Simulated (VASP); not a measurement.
# A VASP study of CoO (r2SCAN): structure first, properties next, part 2 of 6

What structure and properties does r2SCAN give CoO, and how near are they to the measured ones? Left out of this account: 1 further run (core levels: core levels are not valid at this level). The start is a cell from a database of measured crystal structures.

VASP 6.6.1, plane waves and PAW; the level of theory is named at each step.

Still holding for the runs below: The cell holds one magnetic atom, so no antiferromagnetic order fits into it. Experiment finds antiferromagnetic order in this phase (below 291 K, arxiv:2004.06613), so this ferromagnetic run describes another state. The k-mesh is coarse for a metal.

So far. Step 2 (Full relaxation (r2SCAN)): It ends with forces that vanish by symmetry and a pressure of 0.05 GPa. The volume lies -3.8 % from that of the database's start, which holds the thermal and zero-point expansion of its experiment. The relaxed cell has a = 4.209 Å (conventional setting).

### 3. Second relaxation

Level of this step: r2SCAN, spin-polarised from a ferromagnetic start (one magnetic atom a cell); plane waves and PAW (Co, O) (VASP).

The basis stayed that of the start cell while the cell moved. A rerun from the cell reached resets it; the error of the finite cutoff stays.

Input file INCAR:

```
SYSTEM = CoO
PREC = Accurate
ENCUT = 520
EDIFF = 1E-06
NELM = 100
ISMEAR = 0
SIGMA = 0.05
LREAL = .FALSE.
ALGO = Normal
METAGGA = R2SCAN
LASPH = .TRUE.
NBANDS = 14
ISPIN = 2
MAGMOM = 2 0
LMAXMIX = 4
LORBIT = 11
LWAVE = .FALSE.
LCHARG = .FALSE.
KPAR = 2
IBRION = 2
NSW = 60
ISIF = 3
EDIFFG = -0.01
```

Input file POSCAR:

```
CoO
1.0
    0.0000000000      2.1044315480      2.1044315480
    2.1044315480      0.0000000000      2.1044315480
    2.1044315480      2.1044315480      0.0000000000
Co O
1 1
Direct
    0.0000000000      0.0000000000      0.0000000000
    0.5000000000      0.5000000000      0.5000000000
```

Input file KPOINTS:

```
Automatic mesh
0
Gamma
9 9 9
0 0 0
```

PAW data sets: Co and O (PBE family, release 64).

The run is started by

```sh
> mpirun -np 2 vasp_std
```

What it wrote:

```text
[banner, memory and clock lines left out]
running    2 mpi-ranks, on    1 nodes
 distrk:  each k-point on    1 cores,    2 groups
 distr:  one band on    1 cores,    1 groups

 POSCAR found type information on POSCAR CoO
 POSCAR found :  2 types and       2 ions
 [... a notice as in an earlier step ...]

 LDA part: xc-table for (None), standard interpolation
 POSCAR, INCAR and KPOINTS ok, starting setup
 FFT: planning ... GRIDC
 FFT: planning ... GRID_SOFT
 FFT: planning ... GRID
 WAVECAR not read
 entering main loop
       N       E                     dE             d eps       ncg     rms          rms(c)
DAV:   1     0.748517345094E+02    0.74852E+02   -0.71813E+03  1984   0.127E+03
DAV:   2    -0.216216414733E+02   -0.96473E+02   -0.84836E+02  2230   0.269E+02
DAV:   3    -0.267271071925E+02   -0.51055E+01   -0.49898E+01  2188   0.703E+01
DAV:   4    -0.267958852261E+02   -0.68778E-01   -0.68753E-01  2402   0.766E+00
DAV:   5    -0.267974742526E+02   -0.15890E-02   -0.15890E-02  2366   0.112E+00    0.180E+01
DAV:   6    -0.217388011511E+02    0.50587E+01   -0.25010E+01  2156   0.932E+01    0.208E+01
DAV:   7    -0.210563426951E+02    0.68246E+00   -0.54750E+00  2266   0.567E+01    0.931E+00
DAV:   8    -0.210654431458E+02   -0.91005E-02   -0.28225E-01  2552   0.691E+00    0.432E+00
DAV:   9    -0.210737254159E+02   -0.82823E-02   -0.14564E-01  2914   0.619E+00    0.101E+00
DAV:  10    -0.210669052096E+02    0.68202E-02   -0.23003E-02  2502   0.238E+00    0.582E-01
DAV:  11    -0.210658817500E+02    0.10235E-02   -0.10106E-02  2548   0.116E+00    0.182E-01
DAV:  12    -0.210656690242E+02    0.21273E-03   -0.57221E-04  2346   0.303E-01    0.508E-02
DAV:  13    -0.210656547766E+02    0.14248E-04   -0.14458E-04  2134   0.115E-01    0.233E-02
DAV:  14    -0.210656737560E+02   -0.18979E-04   -0.27329E-05  2104   0.547E-02    0.178E-02
DAV:  15    -0.210656689717E+02    0.47843E-05   -0.68970E-06  2584   0.323E-02    0.485E-03
DAV:  16    -0.210656692837E+02   -0.31202E-06   -0.13145E-06  1322   0.165E-02
   1 F= -.21065669E+02 E0= -.21063486E+02  d E =-.210657E+02  mag=     3.0001
 curvature:   0.00 expect dE= 0.000E+00 dE for cont linesearch  0.000E+00
 trial: gam= 0.00000 g(F)=  0.144E-59 g(S)=  0.162E-05 ort = 0.000E+00 (trialstep = 0.100E+01)
 search vector abs. value=  0.162E-05
 reached required accuracy - stopping structural energy minimisation
```

It took 41 s on 2 MPI ranks of AMD EPYC 9R14 (Zen 4), shared host; peak memory 0.26 GiB.

OUTCAR, selected parts (step 3):

```text
  LATTYP: Found a face centered cubic cell.
 ALAT       =     4.2088630960

The static configuration has the point symmetry O_h .

 Found     35 irreducible k-points:

   ENCUT  =  520.0 eV  38.22 Ry    6.18 a.u.   5.53  5.53  5.53*2*pi/ulx,y,z

   NELECT =      15.0000    total number of electrons

 E-fermi :   8.3048

 spin component 1
 k-point     1 :       0.0000    0.0000    0.0000
  band No.  band energies     occupation
    ...
      5       4.6059      1.00000
      6       4.6059      1.00000
      7       4.8520      1.00000
      8       4.8520      1.00000
      9       4.8520      1.00000
     10       9.8795      0.00000
     11      25.9654      0.00000
     12      27.2290      0.00000
     13      27.2290      0.00000
     14      27.2291      0.00000

 k-point     2 :       0.1111    0.0000    0.0000
  band No.  band energies     occupation
    ...
      5       4.6476      1.00000
      6       4.6477      1.00000
      7       5.1275      1.00000
      8       5.7148      1.00000
      9       5.7149      1.00000
     10      10.6968      0.00000
     11      23.7566      0.00000
     12      26.8472      0.00000
     13      26.8473      0.00000
     14      28.3854      0.00000

 k-point     3 :       0.2222    0.0000    0.0000
  band No.  band energies     occupation
    ...
      5       4.8599      1.00000
      6       4.8599      1.00000
      7       5.3797      1.00000
      8       6.7243      1.00000
      9       6.7243      1.00000
     10      12.2537      0.00000
     11      21.1682      0.00000
     12      25.3563      0.00000
     13      25.3564      0.00000
     14      28.8966      0.00000

 k-point     4 :       0.3333    0.0000    0.0000
  band No.  band energies     occupation
    ...
      5       5.1134      1.00000
      6       5.1135      1.00000
      7       5.6888      1.00000
      8       7.5281      1.00000
      9       7.5281      1.00000
     10      13.5003      0.00000
     11      19.3625      0.00000
     12      23.7285      0.00000
     13      23.7286      0.00000
     14      29.3201      0.00000

  Total        0.0047369      0.0047369      0.0047369     -0.0000000     -0.0000000      0.0000000
  in kB        0.4071658      0.4071658      0.4071658     -0.0000000     -0.0000000      0.0000000
  external PRESSURE =       0.4071658 kB  Pullay stress =       0.0000000 kB

  energy-cutoff  :      520.00
  volume of cell :       18.64
      direct lattice vectors                 reciprocal lattice vectors
     0.000000000  2.104431548  2.104431548    -0.237593853  0.237593853  0.237593853
     2.104431548  0.000000000  2.104431548     0.237593853 -0.237593853  0.237593853
     2.104431548  2.104431548  0.000000000     0.237593853  0.237593853 -0.237593853

 POSITION                                       TOTAL-FORCE (eV/Angst)
 -----------------------------------------------------------------------------------
      0.00000      0.00000      0.00000        -0.000000     -0.000000     -0.000000
      2.10443      2.10443      2.10443         0.000000      0.000000      0.000000
 -----------------------------------------------------------------------------------
    total drift:                                0.000000     -0.000000     -0.000000

  FREE ENERGIE OF THE ION-ELECTRON SYSTEM (eV)
  ---------------------------------------------------
  free  energy   TOTEN  =       -21.0656692837 eV

  energy  without entropy=      -21.0613019713  energy(sigma->0) =      -21.06348563

 total charge
# of ion       s       p       d       tot
------------------------------------------
    1        0.307   0.392   7.128   7.827
    2        1.557   3.495   0.000   5.052
--------------------------------------------------
tot          1.864   3.887   7.128  12.879

[... 6 parts as in an earlier step ...]

[... 10 further parts left out ...]
```

CONTCAR:

```
CoO
   1.00000000000000
     0.0000000000000000    2.1044315480000000    2.1044315480000000
     2.1044315480000000    0.0000000000000000    2.1044315480000000
     2.1044315480000000    2.1044315480000000    0.0000000000000000
  Co              O
     1     1
Direct
     0.0000000000000000    0.0000000000000000    0.0000000000000000
     0.5000000000000000    0.5000000000000000    0.5000000000000000
```

Little changed from the start: no atom moved by 0.005 Å and no cell edge by 0.1 %.

Numbers from this step:

```yaml
fermi_energy: 8.305 eV
pressure: 0.04072 GPa
moment_of_the_cell_from_the_last_line_of_the_log: 3.000 μB
scf_cycles_over_all_ionic_steps: 16
```

It ends with forces that vanish by symmetry and a pressure of 0.04 GPa. The volume moved by under 0.01 %: the run met its threshold at the first step.

### 4. Single point with fields (r2SCAN)

The relaxed cell gets a fresh self-consistent run, on a basis set for its own volume, to fix the density and to check the remaining stress.

INCAR, as its differences from that of step 3:

```diff
@@ -17,7 +17,5 @@
 LWAVE = .FALSE.
-LCHARG = .FALSE.
-KPAR = 2
-IBRION = 2
-NSW = 60
-ISIF = 3
-EDIFFG = -0.01
+LCHARG = .TRUE.
+ISIF = 2
+LELF = .TRUE.
+LVHAR = .TRUE.
```

POSCAR is that of step 3.

KPOINTS is that of step 3.

The run is started by

```sh
> mpirun -np 2 vasp_std
```

What it wrote:

```text
[banner, memory and clock lines left out]
running    2 mpi-ranks, on    1 nodes
 distrk:  each k-point on    2 cores,    1 groups
 distr:  one band on    1 cores,    2 groups

 POSCAR found type information on POSCAR CoO
 POSCAR found :  2 types and       2 ions
 [... a notice as in an earlier step ...]

 LDA part: xc-table for (None), standard interpolation
 POSCAR, INCAR and KPOINTS ok, starting setup
 FFT: planning ... GRIDC
 FFT: planning ... GRID_SOFT
 FFT: planning ... GRID
 WAVECAR not read
 entering main loop
       N       E                     dE             d eps       ncg     rms          rms(c)
DAV:   1     0.748517345093E+02    0.74852E+02   -0.71813E+03  1984   0.127E+03
DAV:   2    -0.216216414741E+02   -0.96473E+02   -0.84836E+02  2230   0.269E+02
DAV:   3    -0.267271071919E+02   -0.51055E+01   -0.49898E+01  2188   0.703E+01
DAV:   4    -0.267958852269E+02   -0.68778E-01   -0.68753E-01  2402   0.766E+00
DAV:   5    -0.267974742520E+02   -0.15890E-02   -0.15890E-02  2366   0.112E+00    0.180E+01
DAV:   6    -0.217388011512E+02    0.50587E+01   -0.25010E+01  2156   0.932E+01    0.208E+01
DAV:   7    -0.210563426944E+02    0.68246E+00   -0.54750E+00  2266   0.567E+01    0.931E+00
DAV:   8    -0.210654431452E+02   -0.91005E-02   -0.28225E-01  2552   0.691E+00    0.432E+00
DAV:   9    -0.210737254163E+02   -0.82823E-02   -0.14564E-01  2914   0.619E+00    0.101E+00
DAV:  10    -0.210669052093E+02    0.68202E-02   -0.23003E-02  2502   0.238E+00    0.582E-01
DAV:  11    -0.210658817507E+02    0.10235E-02   -0.10106E-02  2548   0.116E+00    0.182E-01
DAV:  12    -0.210656690235E+02    0.21273E-03   -0.57221E-04  2346   0.303E-01    0.508E-02
DAV:  13    -0.210656547766E+02    0.14247E-04   -0.14458E-04  2134   0.115E-01    0.233E-02
DAV:  14    -0.210656737559E+02   -0.18979E-04   -0.27329E-05  2104   0.547E-02    0.178E-02
DAV:  15    -0.210656689719E+02    0.47840E-05   -0.68970E-06  2584   0.323E-02    0.485E-03
DAV:  16    -0.210656692840E+02   -0.31217E-06   -0.13145E-06  1322   0.165E-02
   1 F= -.21065669E+02 E0= -.21063486E+02  d E =-.436731E-02  mag=     3.0001
```

Run time: 41 s. Hardware: 2 MPI ranks; peak memory 0.22 GiB.

OUTCAR, selected parts (step 4):

```text
The static configuration has the point symmetry O_h .

 Found     35 irreducible k-points:

   NELECT =      15.0000    total number of electrons

 E-fermi :   8.3048

  Total        0.0047369      0.0047369      0.0047369     -0.0000000     -0.0000000      0.0000000
  in kB        0.4071656      0.4071656      0.4071656     -0.0000000     -0.0000000      0.0000000
  external PRESSURE =       0.4071656 kB  Pullay stress =       0.0000000 kB

 POSITION                                       TOTAL-FORCE (eV/Angst)
 -----------------------------------------------------------------------------------
      0.00000      0.00000      0.00000         0.000000      0.000000     -0.000000
      2.10443      2.10443      2.10443        -0.000000     -0.000000      0.000000
 -----------------------------------------------------------------------------------
    total drift:                                0.000000     -0.000000     -0.000000

  FREE ENERGIE OF THE ION-ELECTRON SYSTEM (eV)
  ---------------------------------------------------
  free  energy   TOTEN  =       -21.0656692840 eV

  energy  without entropy=      -21.0613019716  energy(sigma->0) =      -21.06348563

[... 23 parts as in an earlier step ...]
```

With spin, VASP writes an ELF for each channel.

Numbers from this step:

```yaml
electronic_steps: 16
```

Valence electrons inside each PAW sphere by angular momentum. Sphere charges, by row:

```csv
atom,s (e),p (e),d (e),tot (e)
Co1,0.307,0.392,7.128,7.827
O2,1.557,3.495,0,5.052
```

Spin density in the ac plane of the conventional cell at fractional y = 0.000, with atoms of Co and O within 0.2 Å of it.

Values in e/Å³, 14 rows by 14 columns, each cell a mean:
```
3.1 1.9 0.7 0.1 0.0 0.1 0.4 0.5 0.3 0.1 0.0 0.3 1.2 2.6
1.6 0.8 0.2 0.0 0.0 0.0 0.1 0.2 0.1 0.0 0.0 0.1 0.4 1.2
0.4 0.2 0.0 0.0 0.0 0.0 0.0 0.0 0.0 0.0 0.0 0.0 0.1 0.3
0.0 0.0 0.0 0.0 0.0 0.0 0.1 0.1 0.1 0.0 0.0 0.0 0.0 0.0
0.1 0.0 0.0 0.0 0.0 0.2 0.7 0.9 0.4 0.1 0.0 0.0 0.0 0.1
0.3 0.2 0.0 0.0 0.2 0.8 1.9 2.4 1.4 0.4 0.1 0.0 0.1 0.3
0.6 0.3 0.1 0.0 0.4 1.6 3.1 3.7 2.4 0.9 0.1 0.0 0.2 0.5
0.5 0.3 0.1 0.0 0.3 1.2 2.6 3.1 1.9 0.7 0.1 0.0 0.1 0.4
0.2 0.1 0.0 0.0 0.1 0.4 1.2 1.6 0.8 0.2 0.0 0.0 0.0 0.1
0.0 0.0 0.0 0.0 0.0 0.1 0.3 0.4 0.2 0.0 0.0 0.0 0.0 0.0
0.1 0.1 0.0 0.0 0.0 0.0 0.0 0.0 0.0 0.0 0.0 0.0 0.0 0.1
0.9 0.4 0.1 0.0 0.0 0.0 0.1 0.1 0.0 0.0 0.0 0.0 0.2 0.7
2.4 1.4 0.4 0.1 0.0 0.1 0.3 0.3 0.2 0.0 0.0 0.2 0.8 1.9
3.7 2.4 0.9 0.1 0.0 0.2 0.5 0.6 0.3 0.1 0.0 0.4 1.6 3.1
```
Columns run along a (4.2 Å), rows up along c (4.2 Å), edges of the conventional cell, whose origin can differ from the input's. Atoms in or near the plane, at fractional coordinates: Co at (0.00, 0.00), Co at (0.50, 0.50), O at (0.50, 0.00), O at (0.00, 0.50).

ELF of up spins in the ac plane of the conventional cell at fractional y = 0.000, with atoms of Co and O within 0.2 Å of it. It is the smooth field of the valence electrons, not physical close to the nuclei.

Ten even steps from '0' (0.00) to '9' (0.79), each cell a mean:
```
00116987983100
01114899972110
11112466531111
33211112110123
98521111111378
99831100011599
59931000012697
79831000011698
99721100111489
65311111111246
21101233321111
11113789852111
00115999983110
00126975993100
```
Columns run along a (4.2 Å), rows up along c (4.2 Å), edges of the conventional cell, whose origin can differ from the input's. Atoms in or near the plane, at fractional coordinates: Co at (0.00, 0.00), Co at (0.50, 0.50), O at (0.50, 0.00), O at (0.00, 0.50).

ELF of down spins in the ac plane of the conventional cell at fractional y = 0.000, with atoms of Co and O within 0.2 Å of it. It is the smooth field of the valence electrons, not physical close to the nuclei.

Values, 14 rows by 14 columns, each cell a mean:
```
0.00 0.01 0.04 0.21 0.64 0.79 0.68 0.61 0.76 0.78 0.43 0.08 0.03 0.01
0.01 0.06 0.11 0.18 0.48 0.73 0.79 0.80 0.79 0.64 0.30 0.12 0.10 0.03
0.08 0.11 0.12 0.13 0.27 0.48 0.64 0.68 0.57 0.37 0.17 0.11 0.12 0.08
0.48 0.39 0.26 0.14 0.13 0.18 0.21 0.22 0.18 0.14 0.12 0.17 0.30 0.43
0.79 0.72 0.53 0.26 0.12 0.11 0.04 0.02 0.07 0.12 0.14 0.37 0.64 0.78
0.72 0.78 0.72 0.39 0.11 0.06 0.01 0.00 0.04 0.07 0.18 0.57 0.79 0.76
0.49 0.72 0.79 0.48 0.08 0.01 0.00 0.00 0.00 0.02 0.22 0.68 0.80 0.61
0.61 0.76 0.78 0.43 0.08 0.03 0.01 0.00 0.01 0.04 0.21 0.64 0.79 0.68
0.80 0.79 0.64 0.30 0.12 0.10 0.03 0.01 0.06 0.11 0.18 0.48 0.73 0.79
0.68 0.57 0.37 0.17 0.11 0.12 0.08 0.08 0.11 0.12 0.13 0.27 0.48 0.64
0.22 0.18 0.14 0.12 0.17 0.30 0.43 0.48 0.39 0.26 0.14 0.13 0.18 0.21
0.02 0.07 0.12 0.14 0.37 0.64 0.78 0.79 0.72 0.53 0.26 0.12 0.11 0.04
0.00 0.04 0.07 0.18 0.57 0.79 0.76 0.72 0.78 0.72 0.39 0.11 0.06 0.01
0.00 0.00 0.02 0.22 0.68 0.80 0.61 0.49 0.72 0.79 0.48 0.08 0.01 0.00
```
Columns run along a (4.2 Å), rows up along c (4.2 Å), edges of the conventional cell, whose origin can differ from the input's. Atoms in or near the plane, at fractional coordinates: Co at (0.00, 0.00), Co at (0.50, 0.50), O at (0.50, 0.00), O at (0.00, 0.50).

In this run the pressure is 0.04 GPa, small enough to go on.

(Part 2 of 6 ends here.)

[Lines on the potential files, build, host, timing and source positions are cut from VASP's logs without a mark.]

[Logs are printed without paths, hosts, clocks, repeated set-up lines and the standing remarks that a program may print on its own settings, such as how far it seeks lower states.]

[Hosts, paths, dates, database ids (printed as entryN), source tags and the programs' standing remarks are cut or masked in the printed files.]

[A measured line is paired with the nearest computed mode of its activity, which favours agreement.]

[In band tables of VASP the shares of atoms and orbitals are scaled to a sum of 1 inside the atoms' spheres.]
